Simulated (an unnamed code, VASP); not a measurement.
Two plane-wave programs on TaTi

```
Ti Ta
1.0
     1.63288   -2.29749    0.00000
     1.63288    2.29749    0.00000
     0.00000    0.00000    4.68413
Ti Ta
1 1
Direct
  0.50000 0.50000 0.50000
  0.00000 0.00000 0.93595
```

Change from the starting cell: all Ta atoms moved -0.300 Å, as atom 2 along Cartesian [0 0 1].

Alike in both runs: task single point; functional PBEsol; k mesh 18 × 18 × 10; occupations gaussian, width 0.15 eV; no spin polarisation.

|  | VASP | unnamed code |
| --- | --- | --- |
| version | VASP 6.6.1 | unnamed code |
| potentials or method | VASP PAW PBE potentials, release 64 (Ti_sv, Ta_pv) | scalar-relativistic, plane waves, PAW |
| plane-wave cutoff (eV) | 520 | 420 |
| valence electrons in the cell | 23 | 25 |

```csv
,VASP,unnamed code,unnamed code less VASP
gap on the k mesh at the Fermi level (eV),none,none,-
pressure (GPa),0.1,0.1,-0.02
largest component of the traceless stress (GPa),1.71,1.70,-0.017
rms of the force components (eV/Å),0.870,0.868,-0.0021
```

Atom by atom the forces differ by 0.002 eV/Å (rms over components). A gap of «none» marks a metal or a gap that the smearing closes. With one functional, cell and mesh, what is left measures potentials, basis and numerics. The two sets of potentials don't hold the same shells in valence.

Caveats: the PAW data sets were made with another functional, which shifts forces and pressure a little (VASP). The runs have no spin-orbit coupling, so splittings on Ta are missing.
